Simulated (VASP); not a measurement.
# A VASP study of SiNi2 (r2SCAN + rVV10): structure first, properties next, part 6 of 7

Aim: relax SiNi2 with r2SCAN + rVV10, compute its properties on that cell and hold them against experiment. The start is a cell from a database of measured crystal structures.

VASP 6.6.1; r2SCAN with rVV10, spin-polarised from a ferromagnetic start; plane waves and PAW (Si, Ni).

So far. Step 5 (Band structure (r2SCAN + rVV10)): There is no gap at this level. Step 5 (Band structure (r2SCAN + rVV10)): Of the bands kept, 4 cross the Fermi level on this path. The relaxed cell has a, b, c = 4.912, 3.694, 6.990 Å (conventional setting).

### Step 6. Density of states (r2SCAN + rVV10)

A density of states needs more k-points than a total energy; ISMEAR = -5 takes tetrahedra, and LORBIT projects the states on the PAW spheres. The mesh is finer than in the run before.

Contents of INCAR:

```
SYSTEM = SiNi2
PREC = Accurate
ENCUT = 400
EDIFF = 1E-06
NELM = 100
ISMEAR = -5
SIGMA = 0.2
LREAL = .FALSE.
ALGO = Normal
METAGGA = R2SCAN
LUSE_VDW = .TRUE.
IVDW_NL = 2
BPARAM = 11.95
CPARAM = 0.0093
LASPH = .TRUE.
NBANDS = 87
ISPIN = 2
MAGMOM = 0 0 0 0 1 1 1 1 1 1 1 1
LMAXMIX = 4
LORBIT = 11
LWAVE = .FALSE.
LCHARG = .FALSE.
KPAR = 8
NEDOS = 2001
```

Contents of POSCAR:

```
SiNi2
1.0
    4.9120834698      0.0000000000      0.0000000000
    0.0000000000      3.6939066691      0.0000000000
    0.0000000000      0.0000000000      6.9899679846
Si Ni
4 8
Direct
    0.2910503809      0.7500000000      0.6138758221
    0.7089496191      0.2500000000      0.3861241779
    0.2089496191      0.2500000000      0.1138758221
    0.7910503809      0.7500000000      0.8861241779
    0.9570285918      0.7500000000      0.2067874570
    0.0429714082      0.2500000000      0.7932125430
    0.5429714082      0.2500000000      0.7067874570
    0.4570285918      0.7500000000      0.2932125430
    0.8290966976      0.7500000000      0.5600669831
    0.1709033024      0.2500000000      0.4399330169
    0.6709033024      0.2500000000      0.0600669831
    0.3290966976      0.7500000000      0.9399330169
```

Contents of KPOINTS:

```
Automatic mesh
0
Gamma
8 11 6
0 0 0
```

Potentials, in the order of the species: Si and Ni (PBE family, release 64).

The run is started by

```console
> mpirun -np 8 vasp_std
```

Output:

```text
[... set-up lines as in an earlier step ...]
 entering main loop
       N       E                     dE             d eps       ncg     rms          rms(c)
Total rVV10 correction in eV:      2.1700482   111.2120476
Total rVV10 correction in eV:      2.1700482   111.2120476
Total rVV10 correction in eV:      2.1700482   111.2120476
Total rVV10 correction in eV:      2.1700482   111.2120476
Total rVV10 correction in eV:      2.1700482   111.2120476
Total rVV10 correction in eV:      2.1700482   111.2120476
Total rVV10 correction in eV:      2.1700482   111.2120476
Total rVV10 correction in eV:      2.1700482   111.2120476
DAV:   1     0.637297052201E+03    0.63730E+03   -0.31498E+04 41767   0.124E+03
DAV:   2    -0.588044819708E+02   -0.69610E+03   -0.62931E+03 41760   0.304E+02
DAV:   3    -0.151916930693E+03   -0.93112E+02   -0.82199E+02 44061   0.122E+02
DAV:   4    -0.155676261295E+03   -0.37593E+01   -0.37219E+01 47334   0.276E+01
DAV:   5    -0.155751569744E+03   -0.75308E-01   -0.75271E-01 53519   0.309E+00    0.372E+01
Total rVV10 correction in eV:      1.9852344   111.2120335
Total rVV10 correction in eV:      1.9852344   111.2120335
Total rVV10 correction in eV:      1.9852344   111.2120335
Total rVV10 correction in eV:      1.9852344   111.2120335
Total rVV10 correction in eV:      1.9852344   111.2120335
Total rVV10 correction in eV:      1.9852344   111.2120335
Total rVV10 correction in eV:      1.9852344   111.2120335
Total rVV10 correction in eV:      1.9852344   111.2120335
DAV:   6    -0.147985245932E+03    0.77663E+01   -0.82948E+01 49910   0.103E+02    0.344E+01
Total rVV10 correction in eV:      2.0645767   111.2120303
Total rVV10 correction in eV:      2.0645767   111.2120303
Total rVV10 correction in eV:      2.0645767   111.2120303
Total rVV10 correction in eV:      2.0645767   111.2120303
Total rVV10 correction in eV:      2.0645767   111.2120303
Total rVV10 correction in eV:      2.0645767   111.2120303
Total rVV10 correction in eV:      2.0645767   111.2120303
Total rVV10 correction in eV:      2.0645767   111.2120303
DAV:   7    -0.134616442862E+03    0.13369E+02   -0.24620E+01 50310   0.605E+01    0.944E+00
Total rVV10 correction in eV:      2.0573854   111.2120318
Total rVV10 correction in eV:      2.0573854   111.2120318
Total rVV10 correction in eV:      2.0573854   111.2120318
Total rVV10 correction in eV:      2.0573854   111.2120318
Total rVV10 correction in eV:      2.0573854   111.2120318
Total rVV10 correction in eV:      2.0573854   111.2120318
Total rVV10 correction in eV:      2.0573854   111.2120318
Total rVV10 correction in eV:      2.0573854   111.2120318
DAV:   8    -0.136578860424E+03   -0.19624E+01   -0.43750E+00 54749   0.421E+01    0.146E+01
Total rVV10 correction in eV:      2.0519554   111.2120323
Total rVV10 correction in eV:      2.0519554   111.2120323
Total rVV10 correction in eV:      2.0519554   111.2120323
Total rVV10 correction in eV:      2.0519554   111.2120323
Total rVV10 correction in eV:      2.0519554   111.2120323
Total rVV10 correction in eV:      2.0519554   111.2120323
Total rVV10 correction in eV:      2.0519554   111.2120323
Total rVV10 correction in eV:      2.0519554   111.2120323
DAV:   9    -0.135071601635E+03    0.15073E+01   -0.16264E+00 52833   0.352E+01    0.374E+00
Total rVV10 correction in eV:      2.0414489   111.2120320
Total rVV10 correction in eV:      2.0414489   111.2120320
Total rVV10 correction in eV:      2.0414489   111.2120320
Total rVV10 correction in eV:      2.0414489   111.2120320
Total rVV10 correction in eV:      2.0414489   111.2120320
Total rVV10 correction in eV:      2.0414489   111.2120320
Total rVV10 correction in eV:      2.0414489   111.2120320
Total rVV10 correction in eV:      2.0414489   111.2120320
DAV:  10    -0.135026615457E+03    0.44986E-01   -0.37095E-01 59626   0.586E+00    0.133E+00
Total rVV10 correction in eV:      2.0392949   111.2120320
Total rVV10 correction in eV:      2.0392949   111.2120320
Total rVV10 correction in eV:      2.0392949   111.2120320
Total rVV10 correction in eV:      2.0392949   111.2120320
Total rVV10 correction in eV:      2.0392949   111.2120320
Total rVV10 correction in eV:      2.0392949   111.2120320
Total rVV10 correction in eV:      2.0392949   111.2120320
Total rVV10 correction in eV:      2.0392949   111.2120320
DAV:  11    -0.135035095880E+03   -0.84804E-02   -0.11411E-01 50826   0.210E+00    0.406E-01
Total rVV10 correction in eV:      2.0387869   111.2120319
Total rVV10 correction in eV:      2.0387869   111.2120319
Total rVV10 correction in eV:      2.0387869   111.2120319
Total rVV10 correction in eV:      2.0387869   111.2120319
Total rVV10 correction in eV:      2.0387869   111.2120319
Total rVV10 correction in eV:      2.0387869   111.2120319
Total rVV10 correction in eV:      2.0387869   111.2120319
Total rVV10 correction in eV:      2.0387869   111.2120319
DAV:  12    -0.135036193191E+03   -0.10973E-02   -0.55519E-03 50205   0.369E-01    0.261E-01
Total rVV10 correction in eV:      2.0384901   111.2120319
Total rVV10 correction in eV:      2.0384901   111.2120319
Total rVV10 correction in eV:      2.0384901   111.2120319
Total rVV10 correction in eV:      2.0384901   111.2120319
Total rVV10 correction in eV:      2.0384901   111.2120319
Total rVV10 correction in eV:      2.0384901   111.2120319
Total rVV10 correction in eV:      2.0384901   111.2120319
Total rVV10 correction in eV:      2.0384901   111.2120319
DAV:  13    -0.135036437037E+03   -0.24385E-03   -0.50027E-04 51773   0.124E-01    0.148E-01
Total rVV10 correction in eV:      2.0384161   111.2120319
Total rVV10 correction in eV:      2.0384161   111.2120319
Total rVV10 correction in eV:      2.0384161   111.2120319
Total rVV10 correction in eV:      2.0384161   111.2120319
Total rVV10 correction in eV:      2.0384161   111.2120319
Total rVV10 correction in eV:      2.0384161   111.2120319
Total rVV10 correction in eV:      2.0384161   111.2120319
Total rVV10 correction in eV:      2.0384161   111.2120319
DAV:  14    -0.135036604895E+03   -0.16786E-03   -0.13779E-04 55159   0.741E-02    0.729E-02
Total rVV10 correction in eV:      2.0385892   111.2120319
Total rVV10 correction in eV:      2.0385892   111.2120319
Total rVV10 correction in eV:      2.0385892   111.2120319
Total rVV10 correction in eV:      2.0385892   111.2120319
Total rVV10 correction in eV:      2.0385892   111.2120319
Total rVV10 correction in eV:      2.0385892   111.2120319
Total rVV10 correction in eV:      2.0385892   111.2120319
Total rVV10 correction in eV:      2.0385892   111.2120319
DAV:  15    -0.135036614546E+03   -0.96512E-05   -0.33044E-05 50058   0.398E-02    0.239E-02
Total rVV10 correction in eV:      2.0385988   111.2120319
Total rVV10 correction in eV:      2.0385988   111.2120319
Total rVV10 correction in eV:      2.0385988   111.2120319
Total rVV10 correction in eV:      2.0385988   111.2120319
Total rVV10 correction in eV:      2.0385988   111.2120319
Total rVV10 correction in eV:      2.0385988   111.2120319
Total rVV10 correction in eV:      2.0385988   111.2120319
Total rVV10 correction in eV:      2.0385988   111.2120319
DAV:  16    -0.135036618044E+03   -0.34977E-05   -0.99419E-06 46191   0.203E-02    0.104E-02
Total rVV10 correction in eV:      2.0385908   111.2120319
Total rVV10 correction in eV:      2.0385908   111.2120319
Total rVV10 correction in eV:      2.0385908   111.2120319
Total rVV10 correction in eV:      2.0385908   111.2120319
Total rVV10 correction in eV:      2.0385908   111.2120319
Total rVV10 correction in eV:      2.0385908   111.2120319
Total rVV10 correction in eV:      2.0385908   111.2120319
Total rVV10 correction in eV:      2.0385908   111.2120319
DAV:  17    -0.135036620799E+03   -0.27554E-05   -0.17009E-06 33036   0.875E-03    0.427E-03
Total rVV10 correction in eV:      2.0385834   111.2120319
Total rVV10 correction in eV:      2.0385834   111.2120319
Total rVV10 correction in eV:      2.0385834   111.2120319
Total rVV10 correction in eV:      2.0385834   111.2120319
Total rVV10 correction in eV:      2.0385834   111.2120319
Total rVV10 correction in eV:      2.0385834   111.2120319
Total rVV10 correction in eV:      2.0385834   111.2120319
Total rVV10 correction in eV:      2.0385834   111.2120319
DAV:  18    -0.135036622011E+03   -0.12122E-05   -0.74271E-07 25990   0.519E-03    0.189E-03
Total rVV10 correction in eV:      2.0385815   111.2120319
Total rVV10 correction in eV:      2.0385815   111.2120319
Total rVV10 correction in eV:      2.0385815   111.2120319
Total rVV10 correction in eV:      2.0385815   111.2120319
Total rVV10 correction in eV:      2.0385815   111.2120319
Total rVV10 correction in eV:      2.0385815   111.2120319
Total rVV10 correction in eV:      2.0385815   111.2120319
Total rVV10 correction in eV:      2.0385815   111.2120319
DAV:  19    -0.135036622392E+03   -0.38059E-06   -0.12364E-07 25052   0.175E-03
Total rVV10 correction in eV:      2.0385755   111.2120319
Total rVV10 correction in eV:      2.0385755   111.2120319
Total rVV10 correction in eV:      2.0385755   111.2120319
Total rVV10 correction in eV:      2.0385755   111.2120319
Total rVV10 correction in eV:      2.0385755   111.2120319
Total rVV10 correction in eV:      2.0385755   111.2120319
Total rVV10 correction in eV:      2.0385755   111.2120319
Total rVV10 correction in eV:      2.0385755   111.2120319
Total rVV10 correction in eV:      2.0385792   111.2120319
Total rVV10 correction in eV:      2.0385792   111.2120319
Total rVV10 correction in eV:      2.0385792   111.2120319
Total rVV10 correction in eV:      2.0385792   111.2120319
Total rVV10 correction in eV:      2.0385792   111.2120319
Total rVV10 correction in eV:      2.0385792   111.2120319
Total rVV10 correction in eV:      2.0385792   111.2120319
Total rVV10 correction in eV:      2.0385792   111.2120319
   1 F= -.13503662E+03 E0= -.13503662E+03  d E =0.000000E+00  mag=     0.0001
 -----------------------------------------------------------------------------
|                                                                             |
|           W    W    AA    RRRRR   N    N  II  N    N   GGGG   !!!           |
|           W    W   A  A   R    R  NN   N  II  NN   N  G    G  !!!           |
|           W    W  A    A  R    R  N N  N  II  N N  N  G       !!!           |
|           W WW W  AAAAAA  RRRRR   N  N N  II  N  N N  G  GGG   !            |
|           WW  WW  A    A  R   R   N   NN  II  N   NN  G    G                |
|           W    W  A    A  R    R  N    N  II  N    N   GGGG   !!!           |
|                                                                             |
|     Tetrahedron method does not include variations of the Fermi             |
|     occupations, so forces and stress will be inaccurate. We suggest        |
|     using a different smearing scheme ISMEAR = 1 or 2 for metals in         |
|     relaxations.                                                            |
|                                                                             |
 -----------------------------------------------------------------------------
```

It took 12 min on 8 MPI ranks of Intel Xeon Platinum 8488C (Sapphire Rapids), shared host; peak memory 9.9 GiB.

Parts of OUTCAR (step 6):

```text
   k-points           NKPTS =    120   k-points in BZ     NKDIM =    120   number of bands    NBANDS=     87

   NELECT =      96.0000    total number of electrons

 E-fermi :  11.5080

 spin component 1
 k-point     1 :       0.0000    0.0000    0.0000
  band No.  band energies     occupation
    ...
     44      10.3194      1.00000
     45      10.4791      1.00000
     46      10.5088      1.00000
     47      10.8376      1.00000
     48      11.3119      1.00000
     49      12.3293      0.00000
     50      12.4509      0.00000
     51      13.4451      0.00000
     52      13.9466      0.00000
     53      14.0823      0.00000
    ...

 k-point     2 :       0.1250    0.0000    0.0000
  band No.  band energies     occupation
    ...
     44      10.2618      1.00000
     45      10.5099      1.00000
     46      10.7431      1.00000
     47      10.7477      1.00000
     48      11.4761      0.63680
     49      12.6590      0.00000
     50      12.8024      0.00000
     51      13.5379      0.00000
     52      13.9538      0.00000
     53      14.1733      0.00000
    ...

  Total        0.1292939     -0.1592509      0.0434001      0.0000000      0.0000000      0.0000000
  in kB        1.6332848     -2.0117117      0.5482453      0.0000000      0.0000000      0.0000000
  external PRESSURE =       0.0566061 kB  Pullay stress =       0.0000000 kB

 POSITION                                       TOTAL-FORCE (eV/Angst)
 -----------------------------------------------------------------------------------
      1.42966      2.77043      4.29097         0.001679      0.000000      0.000163
      3.48242      0.92348      2.69900        -0.001679     -0.000000     -0.000163
      1.02638      0.92348      0.79599        -0.001679      0.000000      0.000163
      3.88571      2.77043      6.19398         0.001679     -0.000000     -0.000163
      4.70100      2.77043      1.44544         0.016568     -0.000000     -0.001577
      0.21108      0.92348      5.54453        -0.016568     -0.000000      0.001577
      2.66712      0.92348      4.94042        -0.016568      0.000000     -0.001577
      2.24496      2.77043      2.04955         0.016568     -0.000000      0.001577
      4.07259      2.77043      3.91485        -0.007957     -0.000000      0.005086
      0.83949      0.92348      3.07512         0.007957      0.000000     -0.005086
      3.29553      0.92348      0.41987         0.007957     -0.000000      0.005086
      1.61655      2.77043      6.57010        -0.007957      0.000000     -0.005086
 -----------------------------------------------------------------------------------
    total drift:                               -0.000000     -0.000000     -0.000000

  FREE ENERGIE OF THE ION-ELECTRON SYSTEM (eV)
  ---------------------------------------------------
  free  energy   TOTEN  =      -135.0366223919 eV

  energy  without entropy=     -135.0366223919  energy(sigma->0) =     -135.03662239

 magnetization (x)
# of ion       s       p       d       tot
------------------------------------------
    1        0.000   0.000   0.000   0.000
    2        0.000   0.000   0.000   0.000
    3        0.000   0.000   0.000   0.000
    4        0.000   0.000   0.000   0.000
    5       -0.000  -0.000   0.000   0.000
    6       -0.000  -0.000   0.000   0.000
    7       -0.000  -0.000   0.000   0.000
    8       -0.000  -0.000   0.000   0.000
    9        0.000  -0.000   0.000   0.000
   10        0.000  -0.000   0.000   0.000
   11        0.000  -0.000   0.000   0.000
   12        0.000  -0.000   0.000   0.000
--------------------------------------------------
tot          0.000   0.000   0.000   0.000

[... 7 parts as in an earlier step ...]

[... 14 further parts left out ...]
```

With tetrahedra the forces and stress of a metal are not exact derivatives of the energy.

This step gave:

* irreducible k-points: 120
* free energy (TOTEN): -135.0366 eV
* Fermi energy: 11.51 eV
* pressure: 0.005661 GPa
* DOS at the Fermi level: 6.777 states/eV/cell

The density of states has structure finer than the step of the table below, so its rows give means over 0.5 eV, whole bins alone (the curve runs from -12.0 to 2.33 eV). Peaks (eV: height): total -3.45: 27.9, -2.86: 24.8, -2.34: 30.6, -1.89: 34.1; Ni d -3.45: 22.8, -2.86: 21.1, -2.34: 27.7, -1.89: 31.6; Ni p -4.86: 1.04, -4.49: 1.07, -4.12: 1.27, -3.45: 1.13; Si p -5.23: 1.32, -4.41: 1.11, -4.12: 1.14, -3.45: 0.701; Ni s -11.38: 0.405, -7.30: 0.960, -7.01: 0.949, -5.23: 0.622.

States under -12.0 eV and over 2.3 eV are left out; both spin channels agree and are summed. Density of states against energy, zero at the Fermi level; means over each step; values in states/eV/cell:

```
energy (eV)  total    Ni d    Ni p     Si p     Ni s     Si s
      -11.5   1.65  0.0402   0.160   0.0314    0.396    0.465
      -11.0   1.70  0.0647   0.201   0.0340    0.330    0.502
      -10.5   2.13   0.125   0.275   0.0443    0.339    0.645
      -10.0   2.21   0.189   0.300   0.0425    0.282    0.695
       -9.5   3.30   0.433   0.447   0.0585    0.270     1.09
       -9.0   1.75   0.326   0.211   0.0245   0.0963    0.594
       -8.5  0.198  0.0419  0.0221  0.00184  0.00948   0.0684
       -8.0  0.348  0.0466  0.0287   0.0496    0.104  0.00771
       -7.5   3.13   0.520   0.280    0.428    0.839    0.101
       -7.0   4.20   0.926   0.399    0.578    0.878    0.148
       -6.5   3.17   0.899   0.298    0.428    0.524    0.111
       -6.0   3.74    1.29   0.365    0.482    0.484    0.107
       -5.5   5.85    2.42   0.605    0.746    0.554   0.0777
       -5.0   9.98    5.15   0.931     1.19    0.429   0.0662
       -4.5   9.73    5.71   0.908    0.925    0.224   0.0154
       -4.0   11.5    8.09   0.779    0.591    0.164   0.0176
       -3.5   17.9    14.6   0.750    0.393    0.164   0.0229
       -3.0   17.7    15.1   0.591    0.278    0.151   0.0209
       -2.5   20.5    18.3   0.544    0.212    0.102   0.0199
       -2.0   27.9    25.7   0.529    0.172    0.125   0.0403
       -1.5   19.4    17.8   0.469    0.132    0.109   0.0354
       -1.0   12.5    11.4   0.331    0.134   0.0933   0.0319
       -0.5   5.37    4.46   0.287    0.169   0.0851   0.0219
        0.0   5.05    3.67   0.411    0.283    0.156   0.0421
        0.5   3.88    2.46   0.426    0.281    0.161   0.0583
        1.0   3.50    2.00   0.423    0.323    0.152   0.0926
        1.5   4.07    2.14   0.477    0.427    0.184    0.200
        2.0   2.78    1.33   0.331    0.308    0.158    0.177
```

The finer mesh and the other smearing move the Fermi level by +0.02 eV from the 6×7×4 run, a small shift, which tests the Fermi level alone. Of the states within 0.3 eV of the Fermi level, the largest shares in the PAW spheres are Ni d 73 %, Ni p 8 % and Si p 6 %. The rest lies in smaller channels or between the spheres.

(Continued in part 7 of 7.)

[Lines on the potential files, build, host, timing and source positions are cut from VASP's logs without a mark.]

[Logs are printed without paths, hosts, clocks, repeated set-up lines and the standing remarks that a program may print on its own settings, such as how far it seeks lower states.]

[Hosts, paths, dates, database ids (printed as entryN), source tags and the programs' standing remarks are cut or masked in the printed files.]

[A measured line is paired with the nearest computed mode of its activity, which favours agreement.]

[In band tables of VASP the shares of atoms and orbitals are scaled to a sum of 1 inside the atoms' spheres.]
